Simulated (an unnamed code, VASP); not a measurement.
**Cross-check of H3C5I2N between VASP and the unnamed code**

Aim: how closely do two programs agree when they are given the same cell, functional and k mesh? The cell is taken from a series of runs on this material, whose earlier steps may have relaxed, scaled, displaced or heated it; both programs get it as it stands.

Program: the unnamed code. Level of theory: plane waves, with VASP 6.6.1 beside it; LDA. Results are calculated unless marked as measured.

**1. The starting structure**

Symmetry: Fmm2, No. 42, orthorhombic system. The conventional cell has a = 6.804 Å, b = 17.011 Å, c = 6.196 Å, α = 90.00°, β = 90.00°, γ = 90.00°. Nearest to I lie 1 C at 2.11 Å. Nearest to N lie 2 C at 1.32 Å. C has 1 H at 0.93 Å and 2 C at 1.38 Å nearest. Nearest to C lie 1 H at 0.93 Å and 2 C at 1.38 to 1.39 Å. Nearest to C lie 1 N at 1.32 Å and 1 C at 1.39 Å and 1 H at 2.04 Å and 1 I at 2.11 Å. Nearest to H lie 1 C at 0.93 Å. Farther neighbours and most contacts between anions are not listed.

**2. The unnamed code: single point, LDA**

The unnamed code runs on its default PAW (the set named soft_2) files.

A single point takes one fixed geometry, so differences don't come from the geometry; what else differs is listed under the comparison.

File input.yaml:

```yaml
crystal:
  lattice:
    - [0.0, 8.5055, 3.09795]
    - [3.40195, 0.0, 3.09795]
    - [3.40195, 8.5055, 0.0]
  atoms:
    - { symbol: I, position: [0.315692, 0.973908, 0.026092] }
    - { symbol: I, position: [0.973908, 0.315692, 0.684308] }
    - { symbol: "N", position: [0.2135, 0.2135, 0.7865] }
    - { symbol: C, position: [0.658, 0.658, 0.342] }
    - { symbol: C, position: [0.6207, 0.4787, 0.5213] }
    - { symbol: C, position: [0.4787, 0.6207, 0.3793] }
    - { symbol: C, position: [0.392, 0.2604, 0.7396] }
    - { symbol: C, position: [0.2604, 0.392, 0.608] }
    - { symbol: H, position: [0.8086, 0.8086, 0.1914] }
    - { symbol: H, position: [0.7405, 0.5025, 0.4975] }
    - { symbol: H, position: [0.5025, 0.7405, 0.2595] }
kpoints:
  mp_grid: { grid: [5, 5, 5] }
scf:
  occupations: { method: fixed }
hamiltonian:
  xc: lda
  pseudopotentials: { kind: paw }
output:
  optics:
    e_range: [0, 14]
    de: 0.05
    sigma: 0.15
    nscf_kmesh: { grid: [6, 6, 6] }
    bands: { spectra_wanted_up_to: 14 }
```

Command:

```
$ dft run input.yaml --threads 4 --pin off --max-ram 8192MiB --backend cpu --events-out ev --progress --plain --runs-dir out
```

Numbers of over 12 decimals in the logs are rounded to 6 here.

Log:

```text
Engine: dft, aarch64-unknown-linux-gnu
Pseudopotentials: kind: paw
Pseudopotential: I, paw, valence charge 17, recommended cutoff 420 eV (normal), I.paw
Pseudopotential: N, paw, valence charge 5, recommended cutoff 420 eV (normal), N.paw
Pseudopotential: C, paw, valence charge 4, recommended cutoff 420 eV (normal), C.paw
Pseudopotential: H, paw, valence charge 1, recommended cutoff 420 eV (normal), H.paw
Functional definition: SPW92
  exchange = slater_x
  correlation = pw_c
Crystal: 11 atoms, lattice volume = 179.280 Å³
Basis set: ecut = 420 eV, 3517 PW (Γ)
Bands: 42, of which v1, the nominal top of the filled ones, is band 31 counted from 1 (30 counted from 0)
Symmetry: 4 space group operations
Space group: Fmm2 (ITA 42), of the structure as read, at distance tolerance 5.6e-5 Å
k-points: 27 of 125 (time reversal used)
Non-local potential: I, projectors of the file, l = 0: 2, l = 1: 2, l = 2: 2, l = 3: 2
Non-local potential: N, projectors of the file, l = 0: 2, l = 1: 2, l = 2: 1
Non-local potential: C, projectors of the file, l = 0: 2, l = 1: 2, l = 2: 1
Non-local potential: H, projectors of the file, l = 0: 2, l = 1: 1
PAW form: soft (Blöchl's): semilocal exchange-correlation on the pseudo side does not see the compensation charge
PAW frozen core: I, regenerated for the run's functional, and the local potential with it (the file was generated under x = pbe(κ = 0.804, μ = 0.219515), c = pbe(β = 0.066725))
PAW frozen core: N, regenerated for the run's functional, and the local potential with it (the file was generated under x = pbe(κ = 0.804, μ = 0.219515), c = pbe(β = 0.066725))
PAW frozen core: C, regenerated for the run's functional, and the local potential with it (the file was generated under x = pbe(κ = 0.804, μ = 0.219515), c = pbe(β = 0.066725))
PAW one-centre angular grid: I, 590 points (default); XC on 64 Gauss nodes
PAW one-centre angular grid: N, 110 points (default); XC on 64 Gauss nodes
PAW one-centre angular grid: C, 110 points (default); XC on 64 Gauss nodes
PAW one-centre angular grid: H, 110 points (default); XC on 64 Gauss nodes
Initial density: superposition of atomic densities (neutral atoms: chi_scale 0, normalization atom), corrected by the library's trained network
Initial wavefunctions: pseudopotential atomic-orbital guess
Functional: x = slater, c = lda
SCF iter   1: F=—  HF=-16343.404312 eV  |F-HF|=—  |Δ(HF+E_count)|=         —  Δρ=6.72e-3  dr2=4.48e-2  ethr=1.77e-3  ⟨swp⟩=5.4  Hψ=4282  notcnv=0  defer=228
preconditioner: auto → Resta (q_TF=auto, 2.286 Å⁻¹)  ε∞=2.9  [insulator: Δε(μ)=3.110 eV  Ē_g=12.878 eV  n_scr=34 (ndim 8)  ℏωp=18.0 eV  f_vac=0.107  ε∞_Penn≈2.9]
SCF iter   2: F=—  HF=-16343.393638 eV  |F-HF|=—  |Δ(HF+E_count)|=   1.07e-2  Δρ=3.32e-3  dr2=1.07e-2  ethr=7.23e-5  ⟨swp⟩=2.4  Hψ=1593  notcnv=0  defer=243
SCF iter   3: F=—  HF=-16343.391758 eV  |F-HF|=—  |Δ(HF+E_count)|=   1.88e-3  Δρ=1.14e-3  dr2=3.46e-3  ethr=1.72e-5  ⟨swp⟩=2.5  Hψ=1460  notcnv=0  defer=243
SCF iter   4: F=—  HF=-16343.391145 eV  |F-HF|=—  |Δ(HF+E_count)|=   6.13e-4  Δρ=2.47e-4  dr2=1.20e-4  ethr=5.58e-6  ⟨swp⟩=2.0  Hψ=1362  notcnv=0  defer=243
SCF iter   5: F=—  HF=-16343.391175 eV  |F-HF|=—  |Δ(HF+E_count)|=   3.01e-5  Δρ=1.49e-4  dr2=5.28e-5  ethr=1.94e-7  ⟨swp⟩=3.0  Hψ=1941  notcnv=0  defer=217
SCF iter   6: F=—  HF=-16343.391160 eV  |F-HF|=—  |Δ(HF+E_count)|=   1.54e-5  Δρ=3.72e-5  dr2=3.80e-6  ethr=8.51e-8  ⟨swp⟩=2.0  Hψ=1490  notcnv=0  defer=207
SCF iter   7: F=—  HF=-16343.391113 eV  |F-HF|=—  |Δ(HF+E_count)|=   4.64e-5  Δρ=1.71e-5  dr2=4.83e-7  ethr=6.13e-9  ⟨swp⟩=2.0  Hψ=1519  notcnv=0  defer=201
SCF iter   8: F=—  HF=-16343.391113 eV  |F-HF|=—  |Δ(HF+E_count)|=   1.62e-8  Δρ=5.41e-6  dr2=5.06e-8  ethr=7.80e-10  ⟨swp⟩=2.0  Hψ=1499  notcnv=0  defer=201
SCF iter   9: F=—  HF=-16343.391113 eV  |F-HF|=—  |Δ(HF+E_count)|=   1.91e-8  Δρ=1.36e-6  dr2=4.43e-9  ethr=8.16e-11  ⟨swp⟩=2.0  Hψ=1490  notcnv=0  defer=201
SCF iter  10: F=—  HF=-16343.391113 eV  |F-HF|=—  |Δ(HF+E_count)|=   1.21e-9  Δρ=4.81e-7  dr2=5.20e-10  ethr=7.15e-12  ⟨swp⟩=2.0  Hψ=1435  notcnv=0  defer=201
SCF iter  11: F=—  HF=-16343.391113 eV  |F-HF|=—  |Δ(HF+E_count)|=  1.06e-10  Δρ=1.47e-7  dr2=3.77e-11  ethr=1.00e-12  ⟨swp⟩=2.0  Hψ=1441  notcnv=0  defer=201
SCF iter  12: F=-16343.391113 eV  HF=-16343.391113 eV  |F-HF|=1.09e-11  |Δ(HF+E_count)|=  9.09e-12  Δρ=3.60e-8  dr2=2.88e-12  ethr=1.00e-12  ⟨swp⟩=15.4  Hψ=6409  notcnv=0
SCF 1 converged in 12 iterations: F = -16343.391113 eV  dr2 = 2.88e-12
  greatest PAW one-centre occupation: 1.000 electrons in one spin orbital (limit 2), on the I atom at site 1 (counted from 0), in its partial waves of l = 2
NSCF: frozen V_eff on 46 k-points
NSCF: frozen V_eff on 1 k-points
[...]
output.optics: what the bands over the 82 summed would add to eps1, eps2 and the energy-loss function is held between a lower and an upper bound (7 Lanczos steps). eps1, eps2 and their loss function (loss_summed_bands) are given on every row as the summed bands alone make them. Along an axis, on a row where the two bounds hold the loss function to about 1 % of the greater of itself and 0.5 % of |1/eps|, its cell (loss_completed) is given, with the completed eps1 and eps2 that it is formed of (a cell that is left empty reads nan in the table and null in the record). The two bounds hold it so along every axis on all 281 rows up to 14.000 eV. [rest of the remark cut]
SCF converged after 12 iterations
Free energy (F): -16343.391113 eV
Harris-Foulkes:  -16343.391113 eV  (|F-HF|=1.09e-11)
Internal energy: -16343.391113 eV  (E = F + TS)
E sigma→0 (E₀):  -16343.391113 eV
Fermi energy:    2.562385 eV
--- Per-component energies (eV) ---
  E_band       = -1004.205719
  E_kinetic    = 1013.331827
  E_local      = -5909.185049  (includes V_loc(G=0)·N_el)
  E_nonlocal   = 28.356821
  E_hartree    = 2712.533466
  E_xc         = -576.231190
  E_vxc        = -660.730358  (∫ρ·V_xc dr)
  E_paw        = -9900.318719  (= ΣΔE_a)
  E_vpaw       = -901.041107  (= ΣTr[D̂ρ^β])
  E_aug_tail   = -0.004782  (compensation charges beyond the density's cutoff)
  E_ewald      = -3713.830125
  E_core_change = 1.956637  (= ΣΔE_core)
  E_smearing   = -0.000000  (= −TS)
  E_closure    = -0.000000  (closes the sum)
  Σ components = -16343.391113   (vs F -16343.391113, Δ=0.00e0)
--- Band table (eV; the first three rows and the last of 27) ---
  k-point 0: bands = [... 27 lower, 1.6732, 1.7658, 1.8270, 2.2235, 5.6826, 5.8663, 6.2738, 6.4186, ... 7 higher]
  k-point 1: bands = [... 27 lower, 1.6451, 1.7412, 1.8704, 2.1197, 5.7595, 5.8909, 6.2387, 6.5979, ... 7 higher]
  k-point 2: bands = [... 27 lower, 1.5296, 1.7539, 1.9539, 2.1472, 5.8462, 6.0287, 6.3690, 6.7258, ... 7 higher]
  k-point 26: bands = [... 27 lower, 1.3238, 1.5237, 1.7125, 2.1344, 5.6776, 5.9414, 6.3641, 6.9741, ... 7 higher]
```

Elapsed: 3.7 min, on 4 threads of Arm Neoverse N1, shared host; peak memory 2.2 GiB.

**3. VASP: single point, LDA**

The same cell, functional (in two slightly different forms) and mesh now go to VASP, with its own data sets.

Lines of VASP's logs that name or quote its potential files are left out.

File INCAR:

```
SYSTEM = H3C5I2N
PREC = Accurate
ENCUT = 520
EDIFF = 1E-6
ISMEAR = 0
SIGMA = 0.01
LREAL = .FALSE.
LASPH = .TRUE.
NELM = 100
ALGO = Normal
ISIF = 2
LWAVE = .FALSE.
LCHARG = .FALSE.
NBANDS = 32
```

File POSCAR:

```
H3C5I2N
1.0
    0.0000000000      8.5055000000      3.0979500000
    3.4019500000      0.0000000000      3.0979500000
    3.4019500000      8.5055000000      0.0000000000
I N C H
2 1 5 3
Direct
    0.3156920000      0.9739080000      0.0260920000
    0.9739080000      0.3156920000      0.6843080000
    0.2135000000      0.2135000000      0.7865000000
    0.6580000000      0.6580000000      0.3420000000
    0.6207000000      0.4787000000      0.5213000000
    0.4787000000      0.6207000000      0.3793000000
    0.3920000000      0.2604000000      0.7396000000
    0.2604000000      0.3920000000      0.6080000000
    0.8086000000      0.8086000000      0.1914000000
    0.7405000000      0.5025000000      0.4975000000
    0.5025000000      0.7405000000      0.2595000000
```

File KPOINTS:

```
Automatic mesh
0
G
  5 5 5
  0 0 0
```

PAW data sets: I, N, C and H (LDA family, release 64).

Command:

```
$ mpirun -np 1 vasp_std > vasp.out
```

Log:

```text
[banner, memory and clock lines left out]
POSCAR found type information on POSCAR I N C H
 POSCAR found :  4 types and      11 ions
 LDA part: xc-table for (Slater(with rela. corr.)+CA(PZ))
 , standard interpolation
 POSCAR, INCAR and KPOINTS ok, starting setup
 FFT: planning ... GRIDC
 FFT: planning ... GRID_SOFT
 FFT: planning ... GRID
 WAVECAR not read
 entering main loop
N       E                     dE             d eps       ncg     rms          rms(c)
DAV:   1     0.212855473108E+03    0.21286E+03   -0.18374E+04  1728   0.112E+03
DAV:   2    -0.554673038969E+02   -0.26832E+03   -0.26033E+03  2272   0.229E+02
DAV:   3    -0.790490483920E+02   -0.23582E+02   -0.23413E+02  2144   0.715E+01
DAV:   4    -0.795121436107E+02   -0.46310E+00   -0.46264E+00  2256   0.120E+01
DAV:   5    -0.795226024042E+02   -0.10459E-01   -0.10458E-01  2248   0.171E+00    0.192E+01
DAV:   6    -0.710008636927E+02    0.85217E+01   -0.28830E+01  2024   0.232E+01    0.960E+00
DAV:   7    -0.703841949307E+02    0.61667E+00   -0.58003E+00  2200   0.114E+01    0.507E+00
DAV:   8    -0.702303103081E+02    0.15388E+00   -0.45960E-01  2144   0.338E+00    0.233E+00
DAV:   9    -0.702080202926E+02    0.22290E-01   -0.89480E-02  2168   0.150E+00    0.477E-01
DAV:  10    -0.702082985429E+02   -0.27825E-03   -0.60185E-03  2088   0.422E-01    0.203E-01
DAV:  11    -0.702081913807E+02    0.10716E-03   -0.12549E-03  2168   0.186E-01    0.809E-02
DAV:  12    -0.702082299651E+02   -0.38584E-04   -0.20800E-04  2232   0.808E-02    0.321E-02
DAV:  13    -0.702082323692E+02   -0.24041E-05   -0.22956E-05  2152   0.253E-02    0.202E-02
DAV:  14    -0.702082338030E+02   -0.14338E-05   -0.16050E-05  2216   0.200E-02    0.558E-03
DAV:  15    -0.702082337525E+02    0.50469E-07   -0.22449E-06  1848   0.907E-03
   1 F= -.70208234E+02 E0= -.70208234E+02  d E =-.940840E-33
```

Parts of OUTCAR (step 3):

```text
 ion  position               nearest neighbor table
   1  0.316  0.974  0.026-   7 2.11
   2  0.974  0.316  0.684-   8 2.11
   3  0.214  0.214  0.786-   7 1.32   8 1.32
   4  0.658  0.658  0.342-   9 0.93   6 1.38   5 1.38
   5  0.621  0.479  0.521-  10 0.93   4 1.38   7 1.39
   6  0.479  0.621  0.379-  11 0.93   4 1.38   8 1.39
   7  0.392  0.260  0.740-   3 1.32   5 1.39   1 2.11
   8  0.260  0.392  0.608-   3 1.32   6 1.39   2 2.11
   9  0.809  0.809  0.191-   4 0.93
  10  0.740  0.502  0.498-   5 0.93
  11  0.502  0.740  0.260-   6 0.93

----------------------------------------------------------------------------------------

  volume of cell :     179.2801

  direct lattice vectors                    reciprocal lattice vectors
     0.000000000  8.505500000  3.097950000    -0.146974529  0.058785492  0.161397053
     3.401950000  0.000000000  3.097950000     0.146974529 -0.058785492  0.161397053
     3.401950000  8.505500000  0.000000000     0.146974529  0.058785492 -0.161397053

 Following reciprocal coordinates:
            Coordinates               Weight
  0.000000  0.000000  0.000000      1.000000
  0.200000  0.000000  0.000000      8.000000
  0.400000  0.000000  0.000000      8.000000
  0.200000  0.200000  0.000000      2.000000
  0.400000  0.200000  0.000000      8.000000
[...]
30       8.9100      0.00000
     31       9.7683      0.00000
     32       9.8990      0.00000

 k-point    19 :      -0.2000    0.4000    0.2000
  band No.  band energies     occupation
      1     -18.0171      2.00000
      2     -14.0761      2.00000
      3     -13.4026      2.00000
      4     -11.4850      2.00000
      5     -11.0766      2.00000
      6      -9.4599      2.00000
      7      -9.2733      2.00000
      8      -7.1735      2.00000
      9      -6.2369      2.00000
     10      -4.9187      2.00000
     11      -4.8742      2.00000
     12      -4.4431      2.00000
     13      -3.3114      2.00000
     14      -2.3463      2.00000
     15      -2.1195      2.00000
     16      -0.9817      2.00000
     17      -0.7840      2.00000
     18      -0.6591      2.00000
     19      -0.3418      2.00000
     20      -0.0442      2.00000
     21       0.6856      2.00000
     22       4.0967      0.00000
     23       4.2259      0.00000
     24       4.6773      0.00000
     25       4.9874      0.00000
     26       7.6003      0.00000
     27       7.7137      0.00000
     28       7.9289      0.00000
     29       8.6679      0.00000
     30       9.1828      0.00000
     31       9.7205      0.00000
     32      10.1875      0.00000

 k-point    20 :       0.4000   -0.4000    0.2000
  band No.  band energies     occupation
      1     -18.0309      2.00000
      2     -14.0748      2.00000
      3     -13.4523      2.00000
      4     -11.4732      2.00000
      5     -11.0815      2.00000
      6      -9.3836      2.00000
      7      -9.3425      2.00000
      8      -7.1943      2.00000
      9      -6.2029      2.00000
     10      -4.7972      2.00000
     11      -4.6016      2.00000
     12      -4.4090      2.00000
     13      -3.4635      2.00000
     14      -2.5081      2.00000
     15      -1.8330      2.00000
     16      -1.3395      2.00000
     17      -0.8615      2.00000
     18      -0.1715      2.00000
     19      -0.1563      2.00000
     20       0.1223      2.00000
     21       0.4882      2.00000
     22       4.0076      0.00000
     23       4.2721      0.00000
     24       4.3070      0.00000
     25       5.2481      0.00000
     26       7.5150      0.00000
     27       8.0958      0.00000
     28       8.1914      0.00000
     29       8.2505      0.00000
     30       8.6920      0.00000
     31       9.1199      0.00000
     32       9.6524      0.00000

 k-point    21 :       0.4000   -0.2000    0.2000
  band No.  band energies     occupation
      1     -18.0505      2.00000
      2     -14.0372      2.00000
      3     -13.5108      2.00000
      4     -11.4943      2.00000
      5     -11.0197      2.00000
      6      -9.4282      2.00000
      7      -9.3911      2.00000
      8      -7.1588      2.00000
      9      -6.2268      2.00000
     10      -4.8034      2.00000
     11      -4.3740      2.00000
     12      -4.3619      2.00000
     13      -3.2912      2.00000
     14      -2.5661      2.00000
     15      -1.6023      2.00000
     16      -1.4811      2.00000
     17      -0.6359      2.00000
     18      -0.3084      2.00000
     19      -0.0704      2.00000
     20       0.1303      2.00000
     21       0.5630      2.00000
     22       3.9161      0.00000
     23       4.0403      0.00000
     24       4.2168      0.00000
     25       5.2764      0.00000
     26       7.3372      0.00000
     27       7.7392      0.00000
     28       7.8831      0.00000
     29       8.0678      0.00000
     30       8.8034      0.00000
     31       9.2473      0.00000
     32       9.3025      0.00000

 [... further k-points ...]

------------------------ aborting loop because EDIFF is reached ----------------------------------------

  FORCE on cell =-STRESS in cart. coord.  units (eV):
  Direction    XX          YY          ZZ          XY          YZ          ZX
  --------------------------------------------------------------------------------------
  augment   -75.26818   -70.87207   -73.19228     0.00001     0.00001    -0.00005
  -------------------------------------------------------------------------------------
  Total       -1.0269854     11.8402223     10.5494055      0.0000000      0.0000000      0.0000000
  in kB       -9.1778866    105.8128137     94.2771390      0.0000000      0.0000000      0.0000000
  external PRESSURE =      63.6373554 kB  Pullay stress =       0.0000000 kB

 VOLUME and BASIS-vectors are now :
 -----------------------------------------------------------------------------
  energy-cutoff  :      520.00
  volume of cell :      179.28
      direct lattice vectors                 reciprocal lattice vectors
     0.000000000  8.505500000  3.097950000    -0.146974529  0.058785492  0.161397053
     3.401950000  0.000000000  3.097950000     0.146974529 -0.058785492  0.161397053
     3.401950000  8.505500000  0.000000000     0.146974529  0.058785492 -0.161397053

 POSITION                                       TOTAL-FORCE (eV/Angst)
 -----------------------------------------------------------------------------------
      3.40195      2.90704      3.99512         0.000000     -0.056594      0.023212
      3.40195     14.10396      3.99512         0.000000      0.056594      0.023212
      3.40195      8.50550      1.32282         0.000000      0.000000      0.562976
      3.40195      8.50550      4.07690         0.000000      0.000000     -7.829107
      3.40195      9.71328      3.40589         0.000000     -7.815586     -4.708506
      3.40195      7.29772      3.40589         0.000000      7.815586     -4.708506
      3.40195      9.62482      2.02110         0.000000      0.412249     -0.288250
      3.40195      7.38618      2.02110         0.000000     -0.412249     -0.288250
      3.40195      8.50550      5.01000         0.000000      0.000000      8.785268
      3.40195     10.52981      3.85075         0.000000      7.702637      4.213975
      3.40195      6.48119      3.85075         0.000000     -7.702637      4.213975
 -----------------------------------------------------------------------------------
    total drift:                               -0.000003     -0.000002     -0.001385

  FREE ENERGIE OF THE ION-ELECTRON SYSTEM (eV)
  ---------------------------------------------------
  free  energy   TOTEN  =       -70.2082337525 eV

  energy  without entropy=      -70.2082337525  energy(sigma->0) =      -70.20823375

[... 3 further parts left out ...]
```

The run ends at a pressure of 6.36 GPa, with forces up to 9.1 eV/Å.

**4. Differences**

Known differences besides the potentials themselves: the two LDA forms differ slightly; fixed occupations in the unnamed code, narrow Gaussian smearing in VASP; the data sets hold 62 valence electrons in the unnamed code (on its default PAW (the set named soft_2) files) and 42 in VASP; the cutoff is 420 eV in the unnamed code and 520 eV in VASP; VASP's log shows a relativistic correction to its local exchange, the unnamed code's none. Total energies have different zeros and are not compared.

The two programs side by side:

```
              quantity  unnamed  VASP  difference
gap on the k mesh (eV)   3.071  3.067      +0.004
```

A gap on the mesh is an upper bound, since the band edges may lie between its points.

**5. What came out**

| Property | Result |
| --- | --- |
| difference in gap on the k mesh (single point, LDA) | 0.0035 eV |

**Reading.** The difference in gap on the k mesh is 0.0035 eV (single point, LDA), within the 0.08 eV picked in this series as the mark of a large difference. The data sets hold unlike numbers of valence electrons (62 in the unnamed code and 42 in VASP), so part of the differences may come from the potentials. How closely two codes agree says nothing of how well the functional describes the real material.

[Lines on the potential files, build, host, timing and source positions are cut from VASP's logs without a mark.]

[Logs are printed without paths, hosts, clocks, repeated set-up lines and the standing remarks that a program may print on its own settings, such as how far it seeks lower states.]

[Hosts, paths, dates, database ids (printed as entryN), source tags and the programs' standing remarks are cut or masked in the printed files.]

[VASP runs that did not converge can be left out without a line of their own.]
